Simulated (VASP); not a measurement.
# LiMg (Pm-3m) in VASP: a series of runs

Runs on LiMg. Level: PBEsol. Tasks: single point.

Program: VASP 6.6.1. These are calculated values, not measurements. Logs are shortened: lines on timing, memory, paths and dates and some standing lists are left out, and cuts for length are marked.

### Step 1. The cell of the first run

It takes space group Pm-3m (No. 221, cubic). The conventional cell has a = 2.516 Å, b = 2.516 Å, c = 2.516 Å, α = 90.00°, β = 90.00°, γ = 90.00°. Li (site symmetry m-3m) has 8 Mg at 2.18 Å and 6 Li at 2.52 Å within 2.9 Å. Within 2.9 Å of Mg (site symmetry m-3m) lie 8 Li at 2.18 Å and 6 Mg at 2.52 Å.

### Step 2. Single point, PBEsol

The input, INCAR:

```
ALGO = Normal
EDIFF = 1E-6
ENCUT = 520
GGA = PS
ISIF = 2
ISMEAR = -1
LASPH = True
LCHARG = False
LREAL = False
LWAVE = False
NBANDS = 10
NELM = 80
PREC = Accurate
SIGMA = 0.05
```

The input, KPOINTS:

```
k-points
0
Gamma
  11 11 11
```

The input, POSCAR:

```
LiMg
1.0
    2.5164337124      0.0000000000      0.0000000000
    0.0000000000      2.5164337124      0.0000000000
    0.0000000000      0.0000000000      2.5164337124
Li Mg
1 1
Direct
    0.0000000000      0.0000000000      0.0000000000
    0.5000000000      0.5000000000      0.5000000000
```

Potentials or basis: VASP PAW PBE potentials, release 64 (Li_sv, Mg).

Command:

```sh
> cat potpaw_PBE.64/Li_sv/POTCAR potpaw_PBE.64/Mg/POTCAR > POTCAR
> mpirun -np 1 vasp_std > vasp.out
```

OUTCAR:

```text
EDIFF = 1E-6
   ENCUT = 520
   GGA = PS
   ISIF = 2
   ISMEAR = -1
   LASPH = True
   LREAL = False
   NELM = 80
   PREC = Accurate

 ion  position               nearest neighbor table
   1  0.000  0.000  0.000-   2 2.18   2 2.18   2 2.18   2 2.18   2 2.18   2 2.18   2 2.18   2 2.18

   2  0.500  0.500  0.500-   1 2.18   1 2.18   1 2.18   1 2.18   1 2.18   1 2.18   1 2.18   1 2.18

  LATTYP: Found a simple cubic cell.
 ALAT       =     2.5164337124

  Lattice vectors:

 A1 = (   2.5164337124,   0.0000000000,   0.0000000000)
 A2 = (   0.0000000000,   2.5164337124,   0.0000000000)
 A3 = (   0.0000000000,   0.0000000000,   2.5164337124)

Analysis of symmetry for initial positions (statically):
=====================================================================
 Subroutine PRICEL returns:
 Original cell was already a primitive cell.

 Routine SETGRP: Setting up the symmetry group for a
 simple cubic supercell.

 Subroutine GETGRP returns: Found 48 space group operations
 (whereof 48 operations were pure point group operations)
 out of a pool of 48 trial point group operations.

The static configuration has the point symmetry O_h .

Analysis of symmetry for dynamics (positions and initial velocities):
=====================================================================
 Subroutine PRICEL returns:
 Original cell was already a primitive cell.

 Routine SETGRP: Setting up the symmetry group for a
 simple cubic supercell.

 Subroutine GETGRP returns: Found 48 space group operations
 (whereof 48 operations were pure point group operations)
 out of a pool of 48 trial point group operations.

The dynamic configuration has the point symmetry O_h .

 Subroutine INISYM returns: Found 48 space group operations
 (whereof 48 operations are pure point group operations),
 and found     1 'primitive' translations

----------------------------------------------------------------------------------------

                                     Primitive cell

  volume of cell :      15.9352

  direct lattice vectors                    reciprocal lattice vectors
     2.516433712  0.000000000  0.000000000     0.397387777  0.000000000  0.000000000
     0.000000000  2.516433712  0.000000000     0.000000000  0.397387777  0.000000000
     0.000000000  0.000000000  2.516433712     0.000000000  0.000000000  0.397387777

  length of vectors
     2.516433712  2.516433712  2.516433712     0.397387777  0.397387777  0.397387777

  position of ions in fractional coordinates (direct lattice)
     0.000000000  0.000000000  0.000000000
     0.500000000  0.500000000  0.500000000

  ion indices of the primitive-cell ions
   primitive index   ion index
                 1           1
                 2           2

----------------------------------------------------------------------------------------

 KPOINTS: k-points

Automatic generation of k-mesh.
 Grid dimensions read from file:
 generate k-points for:   11   11   11

 Generating k-lattice:

  Cartesian coordinates                     Fractional coordinates (reciprocal lattice)
     0.036126162  0.000000000  0.000000000     0.090909091  0.000000000  0.000000000
     0.000000000  0.036126162  0.000000000     0.000000000  0.090909091  0.000000000
     0.000000000  0.000000000  0.036126162     0.000000000  0.000000000  0.090909091

  Length of vectors
     0.036126162  0.036126162  0.036126162

  Shift w.r.t. Gamma in fractional coordinates (k-lattice)
     0.000000000  0.000000000  0.000000000

 Subroutine IBZKPT returns following result:
 ===========================================

 Found     56 irreducible k-points:

 Following reciprocal coordinates:
            Coordinates               Weight
  0.000000  0.000000  0.000000      1.000000
  0.090909  0.000000  0.000000      6.000000
  0.181818  0.000000  0.000000      6.000000
  0.272727  0.000000  0.000000      6.000000
  0.363636  0.000000  0.000000      6.000000
  0.454545  0.000000  0.000000      6.000000
[... 16 lines left out ...]
  0.181818  0.090909  0.090909     24.000000
  0.272727  0.090909  0.090909     24.000000
 [... further k-points ...]
   k-points           NKPTS =     56   k-points in BZ     NKDIM =     56   number of bands    NBANDS=     10
   number of dos      NEDOS =    301   number of ions     NIONS =      2
   total plane-waves  NPLWV =   8000
   dimension x,y,z NGX =    20 NGY =   20 NGZ =   20
   dimension x,y,z NGXF=    40 NGYF=   40 NGZF=   40
   ions per type =               1   1
   NGX,Y,Z   is equivalent  to a cutoff of  13.21, 13.21, 13.21 a.u.
   NGXF,Y,Z  is equivalent  to a cutoff of  26.43, 26.43, 26.43 a.u.
 SYSTEM =  unknown system
   PREC   = accura    normal or accurate (medium, high low for compatibility)
   ISTART =      0    job   : 0-new  1-cont  2-samecut
   ICHARG =      2    charge: 1-file 2-atom 10-const
   ISPIN  =      1    spin polarized calculation?
   LNONCOLLINEAR =      F non collinear calculations
   LSORBIT =      F    spin-orbit coupling
   LASPH  =      T    aspherical Exc in radial PAW
   ENCUT  =  520.0 eV  38.22 Ry    6.18 a.u.   4.68  4.68  4.68*2*pi/ulx,y,z
   NELM   =     80;   NELMIN=  2; NELMDL= -5     # of ELM steps
   EDIFF  = 0.1E-05   stopping-criterion for ELM
   LREAL  =      F    real-space projection
   EDIFFG = 0.1E-04   stopping-criterion for IOM
   NSW    =      0    number of steps for IOM
   IBRION =     -1    ionic relax: 0-MD 1-quasi-New 2-CG
   NFREE  =      0    steps in history (QN), initial steepest desc. (CG)
   ISIF   =      2    stress and relaxation
   ISYM   =      2    0-nonsym 1-usesym 2-fastsym
   POTIM  = 0.5000    time-step for ionic-motion
   TEBEG  =    0.0;   TEEND  =   0.0 temperature during run
   PSTRESS=    0.0 pullay stress
   NELECT =       5.0000    total number of electrons
   NUPDOWN=      -1.0000    fix difference up-down
   EMIN   =  10.00;   EMAX   =-10.00  energy-range for DOS
   EFERMI =   0.00;   METHOD = LEGACY
   ISMEAR =    -1;   SIGMA  =   0.05  broadening in eV -4-tet -1-fermi 0-gaus
   EFERMI_NEDOS =   21; number of points for ismear=-14 and -15
   IALGO  =     38    algorithm
   IMIX   =      4    mixing-type and parameters
     AMIX     =   0.40;   BMIX     =  1.00
     AMIX_MAG =   1.60;   BMIX_MAG =  1.00
  volume/ion in A,a.u.               =       7.97        53.77
  Fermi-wavevector in a.u.,A,eV,Ry     =   1.112447  2.102220 16.837732  1.237538
  Thomas-Fermi vector in A             =   2.249021
   LORBIT       =      0    0 simple, 1 ext, 2 COOP (PROOUT), +10 PAW based schemes
   GGA     = PS    functional components
   LHFCALC =     F    Hartree Fock is set to
   AEXX    =    0.0000 exact exchange contribution
   IVDW    =     0    specifies the selected vdW correction
   LEPSILON=     F    determine dielectric tensor
   LRPA    =     F    only Hartree local field effects (RPA)
 non-spin polarized calculation
  energy-cutoff  :      520.00
  volume of cell :       15.94
 maximum number of plane-waves:       449
 NGX is ok and might be reduce to    20
   NGX =  9   NGY =  9   NGZ =  9

 number of electron       5.0000008 magnetization

 Free energy of the ion-electron system (eV)
  ---------------------------------------------------
  ext. energy  EPLUGINS =         0.00000000
  ---------------------------------------------------
  free energy    TOTEN  =         0.92817767 eV

  energy without entropy =        0.93395870  energy(sigma->0) =        0.93106818

 E-fermi :   7.4266     XC(G=0): -11.3347

 val. band max:        7.4039769534   @ k =   0.3636   0.2727   0.0909
 cond. band min:       7.4961409219   @ k =   0.3636   0.1818   0.1818
 fundamental gap:      0.0921639685
 Fermi energy:         7.4265856147

 k-point     1 :       0.0000    0.0000    0.0000
  band No.  band energies     occupation
      1     -37.7009      2.00000
      2      -0.3353      2.00000
      3      15.8440      0.00000
      4      15.8440      0.00000
      5      17.0825      0.00000
      6      17.0825      0.00000
      7      17.0825      0.00000
      8      35.7488      0.00000
      9      35.7488      0.00000
     10      35.8243      0.00000

 k-point     2 :       0.0909    0.0000    0.0000
  band No.  band energies     occupation
      1     -37.6948      2.00000
      2      -0.2054      2.00000
      3      13.5022      0.00000
      4      16.0320      0.00000
      5      17.2037      0.00000
      6      17.2037      0.00000
      7      19.7137      0.00000
      8      33.9621      0.00000
      9      33.9621      0.00000
     10      35.7780      0.00000

 k-point     3 :       0.1818    0.0000    0.0000
  band No.  band energies     occupation
      1     -37.6776      2.00000
      2       0.1777      2.00000
      3      10.9595      0.00000
      4      16.5926      0.00000
      5      17.5626      0.00000
      6      17.5626      0.00000
      7      23.1018      0.00000
      8      31.2684      0.00000
      9      31.2684      0.00000
     10      32.1092      0.00000

 k-point     4 :       0.2727    0.0000    0.0000
  band No.  band energies     occupation
      1     -37.6551      2.00000
      2       0.7875      2.00000
      3       8.7450      0.00000
      4      17.5106      0.00000
      5      18.1217      0.00000
      6      18.1217      0.00000
      7      26.6127      0.00000
      8      28.8296      0.00000
      9      28.8296      0.00000
     10      28.8541      0.00000
[... 222 lines left out ...]
 k-point    22 :       0.0909    0.0909    0.0909
  band No.  band energies     occupation
      1     -37.6823      2.00000
      2       0.0603      2.00000
      3      13.1861      0.00000
      4      13.1861      0.00000
      5      17.2577      0.00000
      6      20.7017      0.00000
      7      20.7017      0.00000
      8      31.3129      0.00000
      9      31.3129      0.00000
     10      33.0348      0.00000

 k-point    23 :       0.1818    0.0909    0.0909
  band No.  band energies     occupation
      1     -37.6659      2.00000
      2       0.4533      2.00000
      3      10.9617      0.00000
      4      13.6804      0.00000
      5      17.5502      0.00000
      6      20.9861      0.00000
      7      23.7539      0.00000
      8      28.4075      0.00000
      9      29.4127      0.00000
     10      32.8783      0.00000

 k-point    24 :       0.2727    0.0909    0.0909
  band No.  band energies     occupation
      1     -37.6443      2.00000
      2       1.0800      2.00000
      3       8.8498      0.00000
      4      14.4927      0.00000
      5      18.1114      0.00000
      6      21.1590      0.00000
      7      26.2090      0.00000
      8      26.6123      0.00000
      9      27.5312      0.00000
     10      32.9566      0.00000

 [... further k-points ...]

------------------------ aborting loop because EDIFF is reached ----------------------------------------

  FORCE on cell =-STRESS in cart. coord.  units (eV):
  Direction    XX          YY          ZZ          XY          YZ          ZX
  --------------------------------------------------------------------------------------
  -------------------------------------------------------------------------------------
  Total       13.1409636     13.1409636     13.1409636      0.0000000     -0.0000000      0.0000000
  in kB     1321.2387744   1321.2387744   1321.2387744      0.0000000     -0.0000000      0.0000000
  external PRESSURE =    1321.2387744 kB  Pullay stress =       0.0000000 kB

 VOLUME and BASIS-vectors are now :
 -----------------------------------------------------------------------------
  energy-cutoff  :      520.00
  volume of cell :       15.94
      direct lattice vectors                 reciprocal lattice vectors
     2.516433712  0.000000000  0.000000000     0.397387777  0.000000000  0.000000000
     0.000000000  2.516433712  0.000000000     0.000000000  0.397387777  0.000000000
     0.000000000  0.000000000  2.516433712     0.000000000  0.000000000  0.397387777

 POSITION                                       TOTAL-FORCE (eV/Angst)
 -----------------------------------------------------------------------------------
      0.00000      0.00000      0.00000         0.000000      0.000000      0.000000
      1.25822      1.25822      1.25822         0.000000      0.000000      0.000000
 -----------------------------------------------------------------------------------
    total drift:                               -0.000000      0.000000      0.000000

  FREE ENERGIE OF THE ION-ELECTRON SYSTEM (eV)
  ---------------------------------------------------
  free  energy   TOTEN  =         0.9281776678 eV

  energy  without entropy=        0.9339586960  energy(sigma->0) =        0.93106818
```

It took 7.7 s on 1 thread of Intel Xeon 8259CL, shared host; peak memory 0.13 GiB.

What came out:

* Free energy: 0.9282 eV
* Band gap on the k mesh: zero (an odd number of electrons rules out a gap without spin polarisation)

Caveat: the cutoff is under 1.25 times the usual one of these potentials, so pressure, stress and relaxed cells hold a basis-set (Pulay) error; the PAW data sets were made with another functional, which shifts forces and pressure a little.

### Step 3. Single point, PBEsol

This run uses another cell than the first one, of 11.95 Å³/atom.

The input, INCAR:

```
SYSTEM = LiMg
ALGO = Normal ; EDIFF = 1E-7
ENCUT = 520 ; GGA = PS
ISIF = 2 ; ISMEAR = -1
LASPH = .TRUE. ; LCHARG = .FALSE.
LREAL = .FALSE. ; LWAVE = .FALSE.
NBANDS = 10 ; NELM = 80
PREC = Accurate ; SIGMA = 0.05
```

The input, KPOINTS:

```
k-points
0
G
  11 11 11
  0 0 0
```

The input, POSCAR:

```
LiMg
1.0
    2.8805975110      0.0000000000      0.0000000000
    0.0000000000      2.8805975110      0.0000000000
    0.0000000000      0.0000000000      2.8805975110
Li Mg
1 1
Direct
    0.0000000000      0.0000000000      0.0000000000
    0.5000000000      0.5000000000      0.5000000000
```

Potentials or basis: VASP PAW PBE potentials, release 64 (Li_sv, Mg).

Command:

```sh
> cat potpaw_PBE.64/Li_sv/POTCAR potpaw_PBE.64/Mg/POTCAR > POTCAR
> mpirun -np 1 vasp_std > vasp.out
```

It took 8.7 s on 1 thread of Intel Xeon 8259CL, shared host; peak memory 0.14 GiB.

It converged, with:

| Quantity | Value |
| --- | --- |
| Free energy | -2.6585 eV |
| Band gap on the k mesh | zero (an odd number of electrons rules out a gap without spin polarisation) |

Levels at points of the mesh, in eV from the Fermi level:
```tsv
k point	band 1	band 2	band 3	band 4	band 5	band 6
(0.00, 0.00, 0.00)	-44.80	-6.86	7.35	7.35	7.43	7.43
```

Caveat: the cutoff is under 1.25 times the usual one of these potentials, so pressure, stress and relaxed cells hold a basis-set (Pulay) error; the PAW data sets were made with another functional, which shifts forces and pressure a little.

### Step 4. Single point, PBEsol (11.95 Å³/atom)

This run uses another cell than the first one, of 11.95 Å³/atom.

The input, INCAR:

```
  ALGO = Normal
  EDIFF = 1E-6
  ENCUT = 520
  GGA = PS
  ISIF = 2
  ISMEAR = -1
  LASPH = True
  LCHARG = False
  LREAL = False
  LWAVE = False
  NBANDS = 10
  NELM = 60
  PREC = Accurate
  SIGMA = 0.05
```

The input, KPOINTS:

```
k-points
0
Gamma
  11 11 11
```

POSCAR is that of step 3.

Command:

```sh
> cat potpaw_PBE.64/Li_sv/POTCAR potpaw_PBE.64/Mg/POTCAR > POTCAR
> mpirun -np 1 vasp_std > vasp.out
```

Run time: 8.6 s. Hardware: 1 thread of Intel Xeon 8259CL, shared host; peak memory 0.14 GiB.

The run converged. Its results:

- Free energy: -2.6585 eV
- Band gap on the k mesh: zero (an odd number of electrons rules out a gap without spin polarisation)

Levels at points of the mesh, in eV from the Fermi level:
```csv
k point,band 1,band 2,band 3,band 4,band 5,band 6,band 7
"(0.00, 0.00, 0.00)",-44.80,-6.86,7.35,7.35,7.43,7.43,7.43
```

Caveat: the cutoff is under 1.25 times the usual one of these potentials, so pressure, stress and relaxed cells hold a basis-set (Pulay) error; the PAW data sets were made with another functional, which shifts forces and pressure a little.

### Step 5. Single point, PBEsol

This run uses another cell than the first one, of 13.94 Å³/atom.

The input, INCAR:

```
PREC     = Accurate       # precision mode
ENCUT    = 520            # plane-wave cutoff, eV
EDIFF    = 1E-7           # SCF threshold, eV
ISMEAR   = -1             # smearing method
SIGMA    = 0.05           # smearing width, eV
LREAL    = False          # projectors in reciprocal space
LASPH    = True           # aspherical terms in the spheres
NELM     = 60             # most SCF steps
ALGO     = Normal         # electronic algorithm
ISIF     = 2              # what is computed and relaxed
LWAVE    = False          # write WAVECAR
LCHARG   = False          # write CHGCAR
GGA      = PS             # functional
NBANDS   = 10             # bands
```

The input, KPOINTS:

```
regular mesh
0
Gamma
  11 11 11
```

The input, POSCAR:

```
LiMg
1.0
    3.0324816227      0.0000000000      0.0000000000
    0.0000000000      3.0324816227      0.0000000000
    0.0000000000      0.0000000000      3.0324816227
Li Mg
1 1
Direct
    0.0000000000      0.0000000000      0.0000000000
    0.5000000000      0.5000000000      0.5000000000
```

Potentials or basis: VASP PAW PBE potentials, release 64 (Li_sv, Mg).

Command:

```sh
> cat potpaw_PBE.64/Li_sv/POTCAR potpaw_PBE.64/Mg/POTCAR > POTCAR
> mpirun -np 1 vasp_std > vasp.out
```

OUTCAR:

```text
PREC = Accurate
   ENCUT = 520
   EDIFF = 1E-7
   ISMEAR = -1
   LREAL = False
   LASPH = True
   NELM = 60
   ISIF = 2
   GGA = PS

 ion  position               nearest neighbor table
   1  0.000  0.000  0.000-   2 2.63   2 2.63   2 2.63   2 2.63   2 2.63   2 2.63   2 2.63   2 2.63

   2  0.500  0.500  0.500-   1 2.63   1 2.63   1 2.63   1 2.63   1 2.63   1 2.63   1 2.63   1 2.63

  LATTYP: Found a simple cubic cell.
 ALAT       =     3.0324816227

  Lattice vectors:
[... 498 lines left out ...]
 [... further k-points ...]

------------------------ aborting loop because EDIFF is reached ----------------------------------------

  FORCE on cell =-STRESS in cart. coord.  units (eV):
  Direction    XX          YY          ZZ          XY          YZ          ZX
  --------------------------------------------------------------------------------------
  -------------------------------------------------------------------------------------
  Total        3.1755090      3.1755090      3.1755090      0.0000000      0.0000000     -0.0000000
  in kB      182.4439229    182.4439229    182.4439229      0.0000000      0.0000000     -0.0000000
  external PRESSURE =     182.4439229 kB  Pullay stress =       0.0000000 kB

 VOLUME and BASIS-vectors are now :
 -----------------------------------------------------------------------------
  energy-cutoff  :      520.00
  volume of cell :       27.89
      direct lattice vectors                 reciprocal lattice vectors
     3.032481623  0.000000000  0.000000000     0.329762922  0.000000000  0.000000000
     0.000000000  3.032481623  0.000000000     0.000000000  0.329762922  0.000000000
     0.000000000  0.000000000  3.032481623     0.000000000  0.000000000  0.329762922

 POSITION                                       TOTAL-FORCE (eV/Angst)
 -----------------------------------------------------------------------------------
      0.00000      0.00000      0.00000         0.000000      0.000000      0.000000
      1.51624      1.51624      1.51624         0.000000      0.000000      0.000000
 -----------------------------------------------------------------------------------
    total drift:                                0.000000      0.000000      0.000000

  FREE ENERGIE OF THE ION-ELECTRON SYSTEM (eV)
  ---------------------------------------------------
  free  energy   TOTEN  =        -3.3022192742 eV

  energy  without entropy=       -3.2955011159  energy(sigma->0) =       -3.29886020
```

Wall time 9 s (1 thread of Intel Xeon 8259CL, shared host); peak memory 0.15 GiB.

What came out:

```yaml
Free_energy: -3.3022 eV
Band_gap_on_the_k_mesh: zero (an odd number of electrons rules out a gap without spin polarisation)
```

Caveat: the cutoff is under 1.25 times the usual one of these potentials, so pressure, stress and relaxed cells hold a basis-set (Pulay) error; the PAW data sets were made with another functional, which shifts forces and pressure a little.

(Continued in part 2 of 2.)
